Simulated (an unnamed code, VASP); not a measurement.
# TlCl: VASP beside the unnamed code, part 2 of 2

Aim: how closely do two programs agree when they are given the same cell, functional and k mesh? The cell is taken from a series of VASP runs on this material, whose earlier steps may have relaxed, scaled or displaced it; both programs get it as it stands.

VASP 6.6.1 and the unnamed code.

So far. Step 3 (unnamed code: single point, LDA): The run ends at a pressure of -3.16 GPa. Step 6 (unnamed code: single point, LDA, spin-orbit coupling): The run ends at a pressure of -3.35 GPa.

## (7) VASP: single point, LDA, spin-orbit coupling

Level of this step: LDA, spin-orbit coupling; plane waves and PAW (Tl_d, Cl) (VASP).

The same cell, functional (in two slightly different forms), mesh and smearing now go to VASP, with its own data sets and cutoff.

File INCAR:

```
SYSTEM = TlCl
PREC = Accurate
ENCUT = 400
EDIFF = 1E-08
NELM = 100
ISMEAR = 0
SIGMA = 0.02
LREAL = .FALSE.
ALGO = Normal
GGA = CA
LNONCOLLINEAR = .TRUE.
MAGMOM = 0 0 0 0 0 0
NBANDS = 32
GGA_COMPAT = .FALSE.
LASPH = .TRUE.
LSORBIT = .TRUE.
LORBIT = 11
LWAVE = .FALSE.
LCHARG = .FALSE.
KPAR = 4
```

File POSCAR:

```
TlCl
1.0
    3.8340000000      0.0000000000      0.0000000000
    0.0000000000      3.8340000000      0.0000000000
    0.0000000000      0.0000000000      3.8340000000
Tl Cl
1 1
Direct
    0.0000000000      0.0000000000      0.0000000000
    0.5000000000      0.5000000000      0.5000000000
```

File KPOINTS:

```
Automatic mesh
0
Gamma
8 8 8
0 0 0
```

File KPOINTS_OPT:

```
points round the band edges
26
Reciprocal
  0.5000000000   0.0000000000   0.0000000000 1
  0.5000000000   0.5000000000   0.5000000000 1
  0.4951183996   0.0000000000   0.0000000000 1
  0.5048816004   0.0000000000   0.0000000000 1
  0.5000000000  -0.0048816004   0.0000000000 1
  0.5000000000   0.0048816004   0.0000000000 1
  0.5000000000   0.0000000000  -0.0048816004 1
  0.5000000000   0.0000000000   0.0048816004 1
  0.4816939984   0.0000000000   0.0000000000 1
  0.5183060016   0.0000000000   0.0000000000 1
  0.5000000000  -0.0183060016   0.0000000000 1
  0.5000000000   0.0183060016   0.0000000000 1
  0.5000000000   0.0000000000  -0.0183060016 1
  0.5000000000   0.0000000000   0.0183060016 1
  0.4951183996   0.5000000000   0.5000000000 1
  0.5048816004   0.5000000000   0.5000000000 1
  0.5000000000   0.4951183996   0.5000000000 1
  0.5000000000   0.5048816004   0.5000000000 1
  0.5000000000   0.5000000000   0.4951183996 1
  0.5000000000   0.5000000000   0.5048816004 1
  0.4816939984   0.5000000000   0.5000000000 1
  0.5183060016   0.5000000000   0.5000000000 1
  0.5000000000   0.4816939984   0.5000000000 1
  0.5000000000   0.5183060016   0.5000000000 1
  0.5000000000   0.5000000000   0.4816939984 1
  0.5000000000   0.5000000000   0.5183060016 1
```

Potentials, in the order of the species: Tl_d and Cl (LDA family, release 64).

Launch:

```bash
$ mpirun -np 4 vasp_ncl
```

Numbers of over 12 decimals in the logs are rounded to 6 here.

The program printed:

```text
[... set-up lines as in an earlier step ...]
 entering main loop
       N       E                     dE             d eps       ncg     rms          rms(c)
DAV:   1     0.990519178342E+02    0.99052E+02   -0.85335E+03  2304   0.905E+02
DAV:   2    -0.238103763606E+01   -0.10143E+03   -0.97284E+02  2648   0.231E+02
DAV:   3    -0.744141362553E+01   -0.50604E+01   -0.50352E+01  2696   0.454E+01
DAV:   4    -0.748591209453E+01   -0.44498E-01   -0.44492E-01  2544   0.504E+00
[...]
DAV:  13    -0.713004197130E+01   -0.22326E-06   -0.22313E-06  2488   0.721E-03    0.799E-03
DAV:  14    -0.713004195004E+01    0.21258E-07   -0.13899E-07  2600   0.291E-03    0.794E-04
DAV:  15    -0.713004194929E+01    0.75374E-09   -0.41566E-09  1648   0.493E-04
   1 F= -.71300419E+01 E0= -.71300419E+01  d E =-.842518E-17  mag=     0.0000    -0.0000     0.0000
 Start KPOINTS_OPT (optional k-point list driver)
k-point batch [1-26\26]
       N       E                     dE             ncg
DAV:   1     0.399680747156E+03   -0.14066E+05     1688
DAV:   2    -0.218622632749E+04   -0.25859E+04     1944
DAV:   3    -0.230604105960E+04   -0.11981E+03     2048
DAV:   4    -0.230710782838E+04   -0.10668E+01     1872
DAV:   5    -0.230712263591E+04   -0.14808E-01     1984
DAV:   6    -0.230712294955E+04   -0.31364E-03     1896
DAV:   7    -0.230712295750E+04   -0.79508E-05     1976
DAV:   8    -0.230712295773E+04   -0.22350E-06     1896
DAV:   9    -0.230712295773E+04   -0.54633E-08     1536
```

From OUTCAR (step 7):

```text
  Total       -1.1739516     -1.1739516     -1.1739516      0.0000000     -0.0000000      0.0000000
  in kB      -33.3737063    -33.3737063    -33.3737063      0.0000000     -0.0000000      0.0000000
  external PRESSURE =     -33.3737063 kB  Pullay stress =       0.0000000 kB

  FREE ENERGIE OF THE ION-ELECTRON SYSTEM (eV)
  ---------------------------------------------------
  free  energy   TOTEN  =        -7.1300419493 eV

  energy  without entropy=       -7.1300419493  energy(sigma->0) =       -7.13004195

 magnetization (x)
# of ion       s       p       d       tot
------------------------------------------
    1        0.000  -0.000   0.000   0.000
    2       -0.000   0.000   0.000   0.000
--------------------------------------------------
tot          0.000   0.000   0.000   0.000

 magnetization (y)
# of ion       s       p       d       tot
------------------------------------------
    1        0.000  -0.000   0.000   0.000
    2       -0.000   0.000   0.000   0.000
--------------------------------------------------
tot          0.000   0.000   0.000   0.000

 magnetization (z)
# of ion       s       p       d       tot
------------------------------------------
    1        0.000  -0.000   0.000   0.000
    2       -0.000   0.000   0.000   0.000
--------------------------------------------------
tot          0.000  -0.000   0.000   0.000

[... 2 parts as in an earlier step ...]

[... 2 further parts left out ...]
[key lines of the parts left out:]
E-fermi :   2.5707
```

VASP adds spin-orbit coupling inside the spheres on scalar-relativistic partial waves, which describe the 6p1/2 states imperfectly, so such gaps can be off by a tenth of an eV or more.

## (8) Differences

What differs besides the data sets and the points named for the pairs above, as far as they apply: spin-orbit coupling enters by fully relativistic files in the unnamed code and inside the spheres in VASP. Total energies have different zeros and are not compared.

The two programs side by side:

| quantity | unnamed code | VASP | difference |
| --- | --- | --- | --- |
| pressure (GPa) | -3.35 | -3.34 | -0.01 |
| gap on the k mesh (eV) | 1.404 | 1.492 | -0.088 |

A gap on the mesh is an upper bound, since the band edges may lie between its points. The unnamed code's pressure holds a Pulay correction of 0.02 GPa; VASP's holds none.

## (9) What the set-up changes

Further runs change the set-up of one program: the unnamed code's method, potentials or start, or VASP's data sets, cutoff or form of LDA. The table gives the unnamed code less VASP for each quantity, since a change that brings one quantity closer may part another.

| run | pressure (GPa) | gap on the k mesh (eV) |
| --- | --- | --- |
| as above | -0.011 | -0.088 |
| cores kept as stored | -0.0053 | -0.092 |
| unnamed code's larger PAW set (cutoff 900 eV) | -0.0083 | -0.084 |

Wall times of the further runs, in the table's order: the unnamed code 8.5 s and the unnamed code 20 s, on 2 threads of Arm Neoverse V1, shared host.

## (10) VASP: band structure, LDA

The same path points are solved in both programs, so levels can be compared one by one. The cell compared in this pair holds 57.21 Å³, against 56.36 Å³ for the pair before.

File INCAR:

```
SYSTEM = TlCl
PREC = Accurate
ENCUT = 400
EDIFF = 1E-06
NELM = 100
ISMEAR = 0
SIGMA = 0.02
LREAL = .FALSE.
ALGO = Normal
GGA = CA
NBANDS = 22
LORBIT = 11
LWAVE = .FALSE.
LCHARG = .FALSE.
KPAR = 4
ISIF = 2
```

File POSCAR:

```
TlCl
1.0
    3.8531700000      0.0000000000      0.0000000000
    0.0000000000      3.8531700000      0.0000000000
    0.0000000000      0.0000000000      3.8531700000
Tl Cl
1 1
Direct
    0.0000000000      0.0000000000      0.0000000000
    0.5000000000      0.5000000000      0.5000000000
```

KPOINTS is that of step 7.

File KPOINTS_OPT:

```
Line mode
16
Line-mode
Reciprocal
  0.00000000   0.00000000   0.00000000 GAMMA
  0.00000000   0.50000000   0.00000000 X

  0.00000000   0.50000000   0.00000000 X
  0.50000000   0.50000000   0.00000000 M

  0.50000000   0.50000000   0.00000000 M
  0.00000000   0.00000000   0.00000000 GAMMA

  0.00000000   0.00000000   0.00000000 GAMMA
  0.50000000   0.50000000   0.50000000 R

  0.50000000   0.50000000   0.50000000 R
  0.00000000   0.50000000   0.00000000 X

  0.50000000   0.50000000   0.00000000 M
  0.50000000   0.50000000   0.50000000 R
```

Launch:

```bash
$ mpirun -np 4 vasp_std
```

The program printed:

```text
[... set-up lines as in an earlier step ...]
 entering main loop
       N       E                     dE             d eps       ncg     rms          rms(c)
DAV:   1     0.882060344839E+02    0.88206E+02   -0.82093E+03  1588   0.642E+02
DAV:   2    -0.395215126822E+01   -0.92158E+02   -0.88772E+02  1888   0.182E+02
DAV:   3    -0.728149766314E+01   -0.33293E+01   -0.33157E+01  1896   0.296E+01
DAV:   4    -0.730584494004E+01   -0.24347E-01   -0.24345E-01  1712   0.302E+00
[...]
DAV:  10    -0.692635612650E+01    0.10460E-03   -0.48374E-04  1738   0.800E-02    0.194E-02
DAV:  11    -0.692635417222E+01    0.19543E-05   -0.23870E-05  1878   0.199E-02    0.237E-02
DAV:  12    -0.692635410189E+01    0.70336E-07   -0.16172E-06  1600   0.588E-03
   1 F= -.69263541E+01 E0= -.69263541E+01  d E =-.428517E-26
 Start KPOINTS_OPT (optional k-point list driver)
k-point batch [1-35\96]
       N       E                     dE             ncg
DAV:   1    -0.125382377541E+03   -0.13004E+05     1660
DAV:   2    -0.323836994718E+04   -0.31130E+04     1834
DAV:   3    -0.334921138049E+04   -0.11084E+03     1830
DAV:   4    -0.335000470664E+04   -0.79333E+00     1868
DAV:   5    -0.335001484096E+04   -0.10134E-01     1948
DAV:   6    -0.335001502120E+04   -0.18024E-03     1780
DAV:   7    -0.335001502520E+04   -0.40011E-05     1960
DAV:   8    -0.335001502532E+04   -0.12136E-06     1264
[...]
k-point batch [71-96\96]
       N       E                     dE             ncg
DAV:   1     0.638125978359E+04   -0.15533E+05     1232
DAV:   2     0.406896502571E+04   -0.23123E+04     1410
DAV:   3     0.399611436137E+04   -0.72851E+02     1426
DAV:   4     0.399559241397E+04   -0.52195E+00     1318
DAV:   5     0.399558521609E+04   -0.71979E-02     1382
DAV:   6     0.399558507486E+04   -0.14124E-03     1320
DAV:   7     0.399558507158E+04   -0.32822E-05     1340
DAV:   8     0.399558507147E+04   -0.10896E-06      956
```

From OUTCAR (step 10):

```text
  Total       -1.2528954     -1.2528954     -1.2528954      0.0000000      0.0000000      0.0000000
  in kB      -35.0889910    -35.0889910    -35.0889910      0.0000000      0.0000000      0.0000000
  external PRESSURE =     -35.0889910 kB  Pullay stress =       0.0000000 kB

 POSITION                                       TOTAL-FORCE (eV/Angst)
 -----------------------------------------------------------------------------------
      0.00000      0.00000      0.00000         0.000000      0.000000      0.000000
      1.92658      1.92658      1.92658         0.000000      0.000000      0.000000
 -----------------------------------------------------------------------------------
    total drift:                               -0.000000      0.000000      0.000000

  FREE ENERGIE OF THE ION-ELECTRON SYSTEM (eV)
  ---------------------------------------------------
  free  energy   TOTEN  =        -6.9263541019 eV

  energy  without entropy=       -6.9263541019  energy(sigma->0) =       -6.92635410

[... 3 further parts left out ...]
[key lines of the parts left out:]
E-fermi :   2.4495
```

The run ends at a pressure of -3.51 GPa.

## (11) the unnamed code: band structure, LDA

The same cell, functional (in two slightly different forms), mesh and smearing now go to the unnamed code, which takes its cutoff from its data sets.

The cell is taken from a series of VASP runs on this material, whose earlier steps may have relaxed, scaled or displaced it; both programs get it as it stands.

File input.yaml:

```yaml
crystal:
  lattice:
    - [3.85317, 0.0, 0.0]
    - [0.0, 3.85317, 0.0]
    - [0.0, 0.0, 3.85317]
  atoms:
    - { symbol: Tl, position: [0.0, 0.0, 0.0] }
    - { symbol: Cl, position: [0.5, 0.5, 0.5] }
hamiltonian:
  xc: lda
  pseudopotentials: { kind: paw }
kpoints:
  mp_grid: { grid: [8, 8, 8] }
  band_path:
    path:
      - [0.0, 0.0, 0.0]
      - [0.0, 0.1, 0.0]
      - [0.0, 0.2, 0.0]
      - [0.0, 0.3, 0.0]
      - [0.0, 0.43333, 0.0]
      - [0.0, 0.5, 0.0]
      - [0.1, 0.5, 0.0]
      - [0.2, 0.5, 0.0]
      - [0.33333, 0.5, 0.0]
      - [0.43333, 0.5, 0.0]
      - [0.5, 0.5, 0.0]
      - [0.36667, 0.36667, 0.0]
      - [0.26667, 0.26667, 0.0]
      - [0.16667, 0.16667, 0.0]
      - [0.06667, 0.06667, 0.0]
      - [0.03333, 0.03333, 0.03333]
      - [0.13333, 0.13333, 0.13333]
      - [0.23333, 0.23333, 0.23333]
      - [0.33333, 0.33333, 0.33333]
      - [0.46667, 0.46667, 0.46667]
      - [0.46667, 0.5, 0.46667]
      - [0.36667, 0.5, 0.36667]
      - [0.23333, 0.5, 0.23333]
      - [0.13333, 0.5, 0.13333]
      - [0.03333, 0.5, 0.03333]
      - [0.5, 0.5, 0.03333]
      - [0.5, 0.5, 0.16667]
      - [0.5, 0.5, 0.26667]
      - [0.5, 0.5, 0.36667]
      - [0.5, 0.5, 0.5]
    npoints: 1
scf:
  occupations: { method: gaussian, width: 0.02 }
  n_extra_bands: 7
output:
  forces: true
  stress: true
  eigenvalues: true
  write_density: true
  write_potential: true
  elf: true
  volumetric_format: npy
```

Launch:

```bash
$ dft run input.yaml --threads 2 --pin off --max-ram 4608MiB --backend cpu --events-out ev --progress --plain --runs-dir out
```

The program printed:

```text
[...]
Crystal: 2 atoms, lattice volume = 57.208 Å³
Basis set: ecut = 420 eV, 1141 PW (Γ)
Bands: 17, of which v1, the nominal top of the filled ones, is band 10 counted from 1 (9 counted from 0)
Symmetry: 48 space group operations
[...]
k-points: 35 of 512
[...]
k-point 0: bands = [... 6 lower, 0.0068, 3.2284, 3.2284, 3.2284, 12.2713, 12.2713, 12.2713, 12.3034, ... 3 higher]
  k-point 1: bands = [... 6 lower, -0.1195, 3.2885, 3.2885, 3.3361, 10.7203, 12.0922, 12.0922, 12.3986, ... 3 higher]
  k-point 2: bands = [... 6 lower, -0.4138, 3.4390, 3.4390, 3.6763, 8.9262, 11.6577, 11.6577, 12.6696, ... 3 higher]
  k-point 34: bands = [... 6 lower, 2.3745, 2.7368, 2.7368, 2.7368, 7.0578, 7.0578, 7.0578, 17.1888, ... 3 higher]
[key lines of the parts left out:]
SCF converged after 6 iterations
Free energy (F): -12192.371006 eV
Fermi energy:    5.620235 eV
P = ⅓ Tr σ = -3.4476 GPa (-34.476 kbar)
```

The job ended after 1.8 s (2 threads of Arm Neoverse V1, shared host; peak memory 0.31 GiB).

## (12) Differences

Compared:

| quantity | unnamed code | VASP | difference |
| --- | --- | --- | --- |
| pressure (GPa) | -3.45 | -3.51 | +0.06 |
| gap over the path points (eV) | 1.899 | 1.878 | +0.021 |

Levels at points of the path, from each program's valence-band top (eV; 4 filled, then empty):

| k (reciprocal lattice) | unnamed code | VASP |
| --- | --- | --- |
| 0.000 0.000 0.000 | -4.66 -1.44 -1.44 -1.44 7.60 7.60 7.60 | -4.65 -1.47 -1.47 -1.47 7.58 7.58 7.58 |
| 0.000 0.100 0.000 | -4.75 -1.40 -1.40 -1.37 6.40 7.48 7.48 | -4.73 -1.43 -1.43 -1.40 6.39 7.47 7.47 |
| 0.000 0.200 0.000 | -4.96 -1.30 -1.30 -1.16 4.97 7.18 7.18 | -4.95 -1.32 -1.32 -1.18 4.95 7.17 7.17 |
| 0.000 0.300 0.000 | -5.21 -1.16 -1.16 -0.79 3.58 6.80 6.80 | -5.21 -1.19 -1.19 -0.80 3.57 6.79 6.79 |
| 0.000 0.433 0.000 | -5.44 -1.02 -1.02 -0.16 2.16 6.43 6.43 | -5.44 -1.05 -1.05 -0.16 2.14 6.43 6.43 |
| 0.000 0.500 0.000 | -5.48 -1.00 -1.00 0.00 1.90 6.38 6.38 | -5.48 -1.03 -1.03 0.00 1.88 6.37 6.37 |
| 0.100 0.500 0.000 | -5.38 -1.29 -1.00 -0.17 2.22 6.08 6.50 | -5.39 -1.31 -1.02 -0.17 2.20 6.07 6.49 |
| 0.200 0.500 0.000 | -5.11 -1.86 -0.99 -0.67 2.93 5.53 6.83 | -5.11 -1.89 -1.01 -0.67 2.91 5.51 6.83 |
| 0.333 0.500 0.000 | -4.47 -2.57 -1.70 -0.97 3.98 4.97 7.55 | -4.47 -2.59 -1.70 -0.99 3.96 4.95 7.55 |
| 0.433 0.500 0.000 | -3.81 -2.87 -2.56 -0.96 4.59 4.77 8.09 | -3.80 -2.90 -2.57 -0.98 4.57 4.75 8.08 |

Among the levels compared at these points, filled levels agree within 36 meV and empty ones within 22 meV. The unnamed code's pressure holds a Pulay correction of 0.02 GPa; VASP's holds none.

## (13) Results

| Property | Result |
| --- | --- |
| difference in gap on the k mesh (single point, LDA) | 0.021 eV |
| difference in gap on the k mesh (single point, LDA, spin-orbit coupling) | -0.088 eV |
| difference in gap over the path points (band structure, LDA) | 0.021 eV |

The difference in gap on the k mesh is -0.088 eV (single point, LDA, spin-orbit coupling), beyond the 0.08 eV picked in this series as the mark of a large difference. For single point, LDA, no further run moves any of the tabulated differences by more than a quarter of its size. Single point, LDA, spin-orbit coupling, cores kept as stored: the difference in pressure goes from -0.011 to -0.0053 GPa. 3 further runs of this series are not shown here. Such differences can come from data sets, numerical settings and the points named under the comparisons, not from the functional's error against experiment.

[Lines on the potential files, build, host, timing and source positions are cut from VASP's logs without a mark.]

[Logs are printed without paths, hosts, clocks, repeated set-up lines and the standing remarks that a program may print on its own settings, such as how far it seeks lower states.]

[Hosts, paths, dates, database ids (printed as entryN), source tags and the programs' standing remarks are cut or masked in the printed files.]
